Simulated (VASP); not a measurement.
# HgPd (P4/mmm) in VASP: a series of runs

HgPd is run at these levels: PBEsol; tasks: relaxation of shape and atoms at fixed volume, relaxation of cell and atoms.

Program: VASP 6.6.1. These are calculated values, not measurements. Logs are shortened: lines on timing, memory, paths and dates and some standing lists are left out, and cuts for length are marked.

## 1. The cell of the first run

The structure is tetragonal, space group P4/mmm (No. 123). Conventional cell: a = 2.979 Å, b = 2.979 Å, c = 3.704 Å, α = 90.00°, β = 90.00°, γ = 90.00°. Within 3.8 Å of Hg (site symmetry 4/mmm) lie 8 Pd at 2.81 Å and 6 Hg at 2.98 to 3.70 Å. Pd (site symmetry 4/mmm) has 8 Hg at 2.81 Å and 6 Pd at 2.98 to 3.70 Å within 3.8 Å.

## 2. Relaxation of shape and atoms at fixed volume, PBEsol (16.44 Å³/atom)

The input, INCAR:

```
PREC     = Accurate       # precision mode
ENCUT    = 600            # plane-wave cutoff, eV
EDIFF    = 1E-6           # SCF threshold, eV
ISMEAR   = 0              # smearing method
SIGMA    = 0.1            # smearing width, eV
LREAL    = F              # projectors in reciprocal space
LASPH    = T              # aspherical terms in the spheres
NELM     = 80             # most SCF steps
ALGO     = Fast           # electronic algorithm
ISIF     = 4              # what is computed and relaxed
LWAVE    = F              # write WAVECAR
LCHARG   = F              # write CHGCAR
GGA      = PS             # functional
IBRION   = 2              # ionic algorithm
NSW      = 50             # ionic steps
EDIFFG   = -0.01          # ionic threshold
```

The input, KPOINTS:

```
Automatic mesh
0
Gamma
  14 14 12
```

The input, POSCAR:

```
HgPd
1.0
    2.9791310411      0.0000000000      0.0000000000
    0.0000000000      2.9791310411      0.0000000000
    0.0000000000      0.0000000000      3.7044036127
Hg Pd
1 1
Direct
    0.0000000000      0.0000000000      0.0000000000
    0.5000000000      0.5000000000      0.5000000000
```

Potentials or basis: VASP PAW PBE potentials, release 64 (Hg, Pd).

The run is started by

```sh
cat potpaw_PBE.64/Hg/POTCAR potpaw_PBE.64/Pd/POTCAR > POTCAR
mpirun -np 1 vasp_std > vasp.out
```

OUTCAR:

```text
PREC = Accurate
   ENCUT = 600
   EDIFF = 1E-6
   ISMEAR = 0
   LREAL = F
   LASPH = T
   NELM = 80
   ISIF = 4
   GGA = PS
   IBRION = 2
   NSW = 50
   EDIFFG = -0.01

 ion  position               nearest neighbor table
   1  0.000  0.000  0.000-   2 2.81   2 2.81   2 2.81   2 2.81   2 2.81   2 2.81   2 2.81   2 2.81

   2  0.500  0.500  0.500-   1 2.81   1 2.81   1 2.81   1 2.81   1 2.81   1 2.81   1 2.81   1 2.81

  LATTYP: Found a simple tetragonal cell.
 ALAT       =     2.9791310411
 C/A-ratio  =     1.2434510472

  Lattice vectors:

 A1 = (   2.9791310411,   0.0000000000,   0.0000000000)
 A2 = (   0.0000000000,   2.9791310411,   0.0000000000)
 A3 = (   0.0000000000,   0.0000000000,   3.7044036127)

Analysis of symmetry for initial positions (statically):
=====================================================================
 Subroutine PRICEL returns:
 Original cell was already a primitive cell.

 Routine SETGRP: Setting up the symmetry group for a
 simple tetragonal supercell.

 Subroutine GETGRP returns: Found 16 space group operations
 (whereof 16 operations were pure point group operations)
 out of a pool of 16 trial point group operations.

The static configuration has the point symmetry D_4h.

Analysis of symmetry for dynamics (positions and initial velocities):
=====================================================================
 Subroutine PRICEL returns:
 Original cell was already a primitive cell.

 Routine SETGRP: Setting up the symmetry group for a
 simple tetragonal supercell.

 Subroutine GETGRP returns: Found 16 space group operations
 (whereof 16 operations were pure point group operations)
 out of a pool of 16 trial point group operations.

The dynamic configuration has the point symmetry D_4h.

 Subroutine INISYM returns: Found 16 space group operations
 (whereof 16 operations are pure point group operations),
 and found     1 'primitive' translations

----------------------------------------------------------------------------------------

                                     Primitive cell

  volume of cell :      32.8774

  direct lattice vectors                    reciprocal lattice vectors
     2.979131041  0.000000000  0.000000000     0.335668350  0.000000000  0.000000000
     0.000000000  2.979131041  0.000000000     0.000000000  0.335668350  0.000000000
     0.000000000  0.000000000  3.704403613     0.000000000  0.000000000  0.269948986

  length of vectors
     2.979131041  2.979131041  3.704403613     0.335668350  0.335668350  0.269948986

  position of ions in fractional coordinates (direct lattice)
     0.000000000  0.000000000  0.000000000
     0.500000000  0.500000000  0.500000000

  ion indices of the primitive-cell ions
   primitive index   ion index
                 1           1
                 2           2

----------------------------------------------------------------------------------------

 KPOINTS: Automatic mesh

Automatic generation of k-mesh.
 Grid dimensions read from file:
 generate k-points for:   14   14   12

 Generating k-lattice:

  Cartesian coordinates                     Fractional coordinates (reciprocal lattice)
     0.023976311  0.000000000  0.000000000     0.071428571  0.000000000  0.000000000
     0.000000000  0.023976311  0.000000000     0.000000000  0.071428571  0.000000000
     0.000000000  0.000000000  0.022495749     0.000000000  0.000000000  0.083333333

  Length of vectors
     0.023976311  0.023976311  0.022495749

  Shift w.r.t. Gamma in fractional coordinates (k-lattice)
     0.000000000  0.000000000  0.000000000

 Subroutine IBZKPT returns following result:
 ===========================================

 Found    252 irreducible k-points:

 Following reciprocal coordinates:
            Coordinates               Weight
  0.000000  0.000000  0.000000      1.000000
  0.071429  0.000000  0.000000      4.000000
  0.142857  0.000000  0.000000      4.000000
  0.214286  0.000000  0.000000      4.000000
  0.285714  0.000000  0.000000      4.000000
  0.357143  0.000000  0.000000      4.000000
[... 16 lines left out ...]
  0.285714  0.214286  0.000000      8.000000
  0.357143  0.214286  0.000000      8.000000
 [... further k-points ...]
   k-points           NKPTS =    252   k-points in BZ     NKDIM =    252   number of bands    NBANDS=     15
   number of dos      NEDOS =    301   number of ions     NIONS =      2
   total plane-waves  NPLWV =  17280
   dimension x,y,z NGX =    24 NGY =   24 NGZ =   30
   dimension x,y,z NGXF=    48 NGYF=   48 NGZF=   60
   ions per type =               1   1
   NGX,Y,Z   is equivalent  to a cutoff of  13.39, 13.39, 13.46 a.u.
   NGXF,Y,Z  is equivalent  to a cutoff of  26.79, 26.79, 26.93 a.u.
 SYSTEM =  unknown system
   PREC   = accura    normal or accurate (medium, high low for compatibility)
   ISTART =      0    job   : 0-new  1-cont  2-samecut
   ICHARG =      2    charge: 1-file 2-atom 10-const
   ISPIN  =      1    spin polarized calculation?
   LNONCOLLINEAR =      F non collinear calculations
   LSORBIT =      F    spin-orbit coupling
   LASPH  =      T    aspherical Exc in radial PAW
   ENCUT  =  600.0 eV  44.10 Ry    6.64 a.u.   5.95  5.95  7.40*2*pi/ulx,y,z
   NELM   =     80;   NELMIN=  2; NELMDL= -5     # of ELM steps
   EDIFF  = 0.1E-05   stopping-criterion for ELM
   LREAL  =      F    real-space projection
   EDIFFG = -.1E-01   stopping-criterion for IOM
   NSW    =     50    number of steps for IOM
   IBRION =      2    ionic relax: 0-MD 1-quasi-New 2-CG
   NFREE  =      1    steps in history (QN), initial steepest desc. (CG)
   ISIF   =      4    stress and relaxation
   ISYM   =      2    0-nonsym 1-usesym 2-fastsym
   POTIM  = 0.5000    time-step for ionic-motion
   TEBEG  =    0.0;   TEEND  =   0.0 temperature during run
   PSTRESS=    0.0 pullay stress
   NELECT =      22.0000    total number of electrons
   NUPDOWN=      -1.0000    fix difference up-down
   EMIN   =  10.00;   EMAX   =-10.00  energy-range for DOS
   EFERMI =   0.00;   METHOD = LEGACY
   ISMEAR =     0;   SIGMA  =   0.10  broadening in eV -4-tet -1-fermi 0-gaus
   EFERMI_NEDOS =   21; number of points for ismear=-14 and -15
   IALGO  =     68    algorithm
   IMIX   =      4    mixing-type and parameters
     AMIX     =   0.40;   BMIX     =  1.00
     AMIX_MAG =   1.60;   BMIX_MAG =  1.00
  volume/ion in A,a.u.               =      16.44       110.93
  Fermi-wavevector in a.u.,A,eV,Ry     =   1.431913  2.705923 27.897033  2.050374
  Thomas-Fermi vector in A             =   2.551598
   LORBIT       =      0    0 simple, 1 ext, 2 COOP (PROOUT), +10 PAW based schemes
   GGA     = PS    functional components
   LHFCALC =     F    Hartree Fock is set to
   AEXX    =    0.0000 exact exchange contribution
   IVDW    =     0    specifies the selected vdW correction
   LEPSILON=     F    determine dielectric tensor
   LRPA    =     F    only Hartree local field effects (RPA)
 conjugate gradient relaxation of ions
 non-spin polarized calculation
 RMM-DIIS sequential band-by-band and
 Gauss-broadening in eV      SIGMA  =   0.10
  energy-cutoff  :      600.00
  volume of cell :       32.88
 maximum number of plane-waves:      1124
 NGX is ok and might be reduce to    24
   NGX = 11   NGY = 11   NGZ = 15

 number of electron      21.9999999 magnetization

 Free energy of the ion-electron system (eV)
  ---------------------------------------------------
  ext. energy  EPLUGINS =         0.00000000
  ---------------------------------------------------
  free energy    TOTEN  =        -6.96282387 eV

  energy without entropy =       -6.96072564  energy(sigma->0) =       -6.96177476

 E-fermi :   7.1834     XC(G=0): -12.9138

 val. band max:        7.1597814913   @ k =   0.4286   0.0714   0.4167
 cond. band min:       7.2019242153   @ k =   0.5000   0.0000   0.2500
 fundamental gap:      0.0421427241
 Fermi energy:         7.1834154136

 k-point     1 :       0.0000    0.0000    0.0000
  band No.  band energies     occupation
      1      -2.9098      2.00000
      2      -1.6253      2.00000
      3      -1.2997      2.00000
      4       0.1070      2.00000
      5       0.1070      2.00000
      6       0.6694      2.00000
      7       3.6460      2.00000
      8       4.3483      2.00000
      9       5.6582      2.00000
     10       5.6582      2.00000
     11       5.8143      2.00000
     12       9.5537      0.00000
     13      15.6445      0.00000
     14      15.6445      0.00000
     15      15.6595      0.00000

 k-point     2 :       0.0714    0.0000    0.0000
  band No.  band energies     occupation
      1      -2.8006      2.00000
      2      -1.5738      2.00000
      3      -1.2586      2.00000
      4       0.0692      2.00000
      5       0.1243      2.00000
      6       0.6345      2.00000
      7       3.6787      2.00000
      8       4.3483      2.00000
      9       5.4569      2.00000
     10       5.6355      2.00000
     11       5.7444      2.00000
     12       9.8898      0.00000
     13      14.5987      0.00000
     14      15.8579      0.00000
     15      16.0925      0.00000

 k-point     3 :       0.1429    0.0000    0.0000
  band No.  band energies     occupation
      1      -2.4920      2.00000
      2      -1.4195      2.00000
      3      -1.1323      2.00000
      4      -0.0354      2.00000
      5       0.1733      2.00000
      6       0.5382      2.00000
      7       3.7456      2.00000
      8       4.3709      2.00000
      9       5.0050      2.00000
     10       5.5582      2.00000
     11       5.5713      2.00000
     12      10.7435      0.00000
     13      13.0668      0.00000
     14      16.2033      0.00000
     15      16.4718      0.00000
[... 343 lines left out ...]
 k-point    23 :       0.2857    0.2143    0.0000
  band No.  band energies     occupation
      1      -0.9866      2.00000
      2      -0.7049      2.00000
      3      -0.5120      2.00000
      4      -0.4387      2.00000
      5      -0.1323      2.00000
      6       0.5376      2.00000
      7       4.3018      2.00000
      8       4.3505      2.00000
      9       4.5437      2.00000
     10       4.8996      2.00000
     11       5.5107      2.00000
     12      10.8337      0.00000
     13      13.4425      0.00000
     14      14.2218      0.00000
     15      17.0391      0.00000

 k-point    24 :       0.3571    0.2143    0.0000
  band No.  band energies     occupation
      1      -0.9087      2.00000
      2      -0.6566      2.00000
      3      -0.6296      2.00000
      4      -0.3307      2.00000
      5      -0.2089      2.00000
      6       1.3389      2.00000
      7       4.2829      2.00000
      8       4.3333      2.00000
      9       4.4260      2.00000
     10       5.1808      2.00000
     11       5.4241      2.00000
     12       9.2206      0.00000
     13      14.3273      0.00000
     14      15.3579      0.00000
     15      17.3323      0.00000

 [... further k-points ...]

------------------------ aborting loop because EDIFF is reached ----------------------------------------

  FORCE on cell =-STRESS in cart. coord.  units (eV):
  Direction    XX          YY          ZZ          XY          YZ          ZX
  --------------------------------------------------------------------------------------
  -------------------------------------------------------------------------------------
  Total        1.2336196      1.2336196      1.2600164      0.0000000     -0.0000000      0.0000000
  in kB       60.1165898     60.1165898     61.4029562      0.0000000     -0.0000000      0.0000000
  external PRESSURE =      60.5453786 kB  Pullay stress =       0.0000000 kB

 VOLUME and BASIS-vectors are now :
 -----------------------------------------------------------------------------
  energy-cutoff  :      600.00
  volume of cell :       32.88
      direct lattice vectors                 reciprocal lattice vectors
     2.979131041  0.000000000  0.000000000     0.335668350  0.000000000  0.000000000
     0.000000000  2.979131041  0.000000000     0.000000000  0.335668350  0.000000000
     0.000000000  0.000000000  3.704403613     0.000000000  0.000000000  0.269948986

 POSITION                                       TOTAL-FORCE (eV/Angst)
 -----------------------------------------------------------------------------------
      0.00000      0.00000      0.00000         0.000000      0.000000      0.000000
      1.48957      1.48957      1.85220         0.000000      0.000000      0.000000
 -----------------------------------------------------------------------------------
    total drift:                                0.000000      0.000000     -0.000000

  FREE ENERGIE OF THE ION-ELECTRON SYSTEM (eV)
  ---------------------------------------------------
  free  energy   TOTEN  =        -6.9628238720 eV

  energy  without entropy=       -6.9607256405  energy(sigma->0) =       -6.96177476

 reached required accuracy - stopping structural energy minimisation
```

Run time: 2.4 min. Hardware: 1 thread of Oxide Virtual Turin-like, shared host; peak memory 0.26 GiB.

Results:

| Property | Result |
| --- | --- |
| Free energy | -6.9628 eV |
| Pressure after relaxing | 6.1 GPa |
| Band gap on the k mesh | zero (bands 11 and 12 overlap by 4.03 eV) |

Final structure:
```yaml
crystal:
  lattice:
    - [2.97913, 0.00000, 0.00000]
    - [0.00000, 2.97913, 0.00000]
    - [0.00000, 0.00000, 3.70440]
  atoms:
    - { symbol: Hg, position: [0.00000, 0.00000, 0.00000] }
    - { symbol: Pd, position: [0.50000, 0.50000, 0.50000] }
```

Caveat: the PAW data sets were made with another functional, which shifts forces and pressure a little; spin-orbit coupling is left out, which moves the levels of the heavy elements.

## 3. Relaxation of cell and atoms, PBEsol

This run uses another cell than the first one, of 16.95 Å³/atom.

The input, INCAR:

```
ALGO = Fast
EDIFF = 1E-6
EDIFFG = -0.005
ENCUT = 600
GGA = PS
IBRION = 2
ISIF = 3
ISMEAR = 0
LASPH = T
LCHARG = F
LREAL = F
LWAVE = F
NELM = 80
NSW = 100
PREC = Accurate
SIGMA = 0.1
```

The input, KPOINTS:

```
k-points
0
Gamma
  14 14 12
```

The input, POSCAR:

```
HgPd
1.0
    3.0299525574      0.0000000000      0.0000000000
    0.0000000000      3.0299525574      0.0000000000
    0.0000000000      0.0000000000      3.6920000000
Hg Pd
1 1
Direct
    0.0000000000      0.0000000000      0.0000000000
    0.5000000000      0.5000000000      0.5000000000
```

Potentials or basis: VASP PAW PBE potentials, release 64 (Hg, Pd).

The run is started by

```sh
cat potpaw_PBE.64/Hg/POTCAR potpaw_PBE.64/Pd/POTCAR > POTCAR
mpirun -np 1 vasp_std > vasp.out
```

Wall time 14 min (1 thread of Oxide Virtual Turin-like, shared host); peak memory 0.28 GiB.

Results (log left out):

| Item | Value |
| --- | --- |
| Free energy | -6.9862 eV |
| Relaxed volume | 17.07 Å³/atom |
| Relaxed cell | a = 3.014 Å, b = 3.014 Å, c = 3.757 Å, α = 90.00°, β = 90.00°, γ = 90.00° |
| Space group after relaxing (to 0.1 Å) | P4/mmm (No. 123) |
| Energy gained by relaxing | 1.1 meV/atom |
| Ionic steps | 12 |
| Pressure after relaxing | 0.0 GPa |
| Band gap on the k mesh | zero (bands 11 and 12 overlap by 3.92 eV) |

Step by step:
```
step  energy change (eV)  largest force (eV/Å)  pressure (GPa)  volume (Å³)
   1              0.0000                0.0000            0.99        33.89
   2             -0.0002                0.0000           -1.07        34.41
   3             -0.0010                0.0000           -0.17        34.16
   4             -0.0010                0.0000           -0.09        34.16
   5             -0.0014                0.0000           -0.08        34.15
   6             -0.0021                0.0000            0.03        34.13
   7             -0.0012                0.0000            0.28        34.07
   8             -0.0022                0.0000            0.09        34.12
   9             -0.0022                0.0000            0.09        34.11
  10             -0.0022                0.0000            0.08        34.11
  11             -0.0021                0.0000           -0.25        34.19
  12             -0.0022                0.0000           -0.02        34.13
```

Final structure:
```cif
data_structure
_symmetry_space_group_name_H-M 'P 1'
_symmetry_Int_Tables_number 1
_cell_length_a 3.0143
_cell_length_b 3.0143
_cell_length_c 3.7566
_cell_angle_alpha 90.000
_cell_angle_beta 90.000
_cell_angle_gamma 90.000
_cell_volume 34.13
loop_
_atom_site_label
_atom_site_type_symbol
_atom_site_fract_x
_atom_site_fract_y
_atom_site_fract_z
_atom_site_occupancy
Hg1 Hg 0.00000 0.00000 0.00000 1
Pd1 Pd 0.50000 0.50000 0.50000 1
```

Levels at points of the mesh, in eV from the Fermi level:
```
           k point  band 7  band 8  band 9  band 10  band 11  band 12  band 13  band 14  band 15
(0.00, 0.00, 0.00)   -3.37   -2.73   -1.48    -1.48    -1.32     2.36     8.06     8.36     8.36
(0.50, 0.00, 0.00)   -3.55   -3.51   -3.43    -2.38    -1.91     0.29     9.60     9.94    10.80
(0.50, 0.50, 0.00)   -1.70   -1.66   -1.66    -0.76     0.00     0.00     3.23     6.45    10.07
(0.00, 0.00, 0.50)   -5.48   -3.78   -2.31    -2.31    -1.95    -1.47    12.87    12.87    14.25
(0.50, 0.00, 0.50)   -3.03   -1.68   -1.56    -1.47    -1.33    -0.85     1.91     4.42    13.77
(0.50, 0.50, 0.50)   -4.03   -4.03   -1.68    -0.75     1.63     5.37     5.37     6.38     6.38
```

Caveat: the PAW data sets were made with another functional, which shifts forces and pressure a little; spin-orbit coupling is left out, which moves the levels of the heavy elements.

The gap in the log of VASP goes by the Fermi energy; the results here count the filled bands.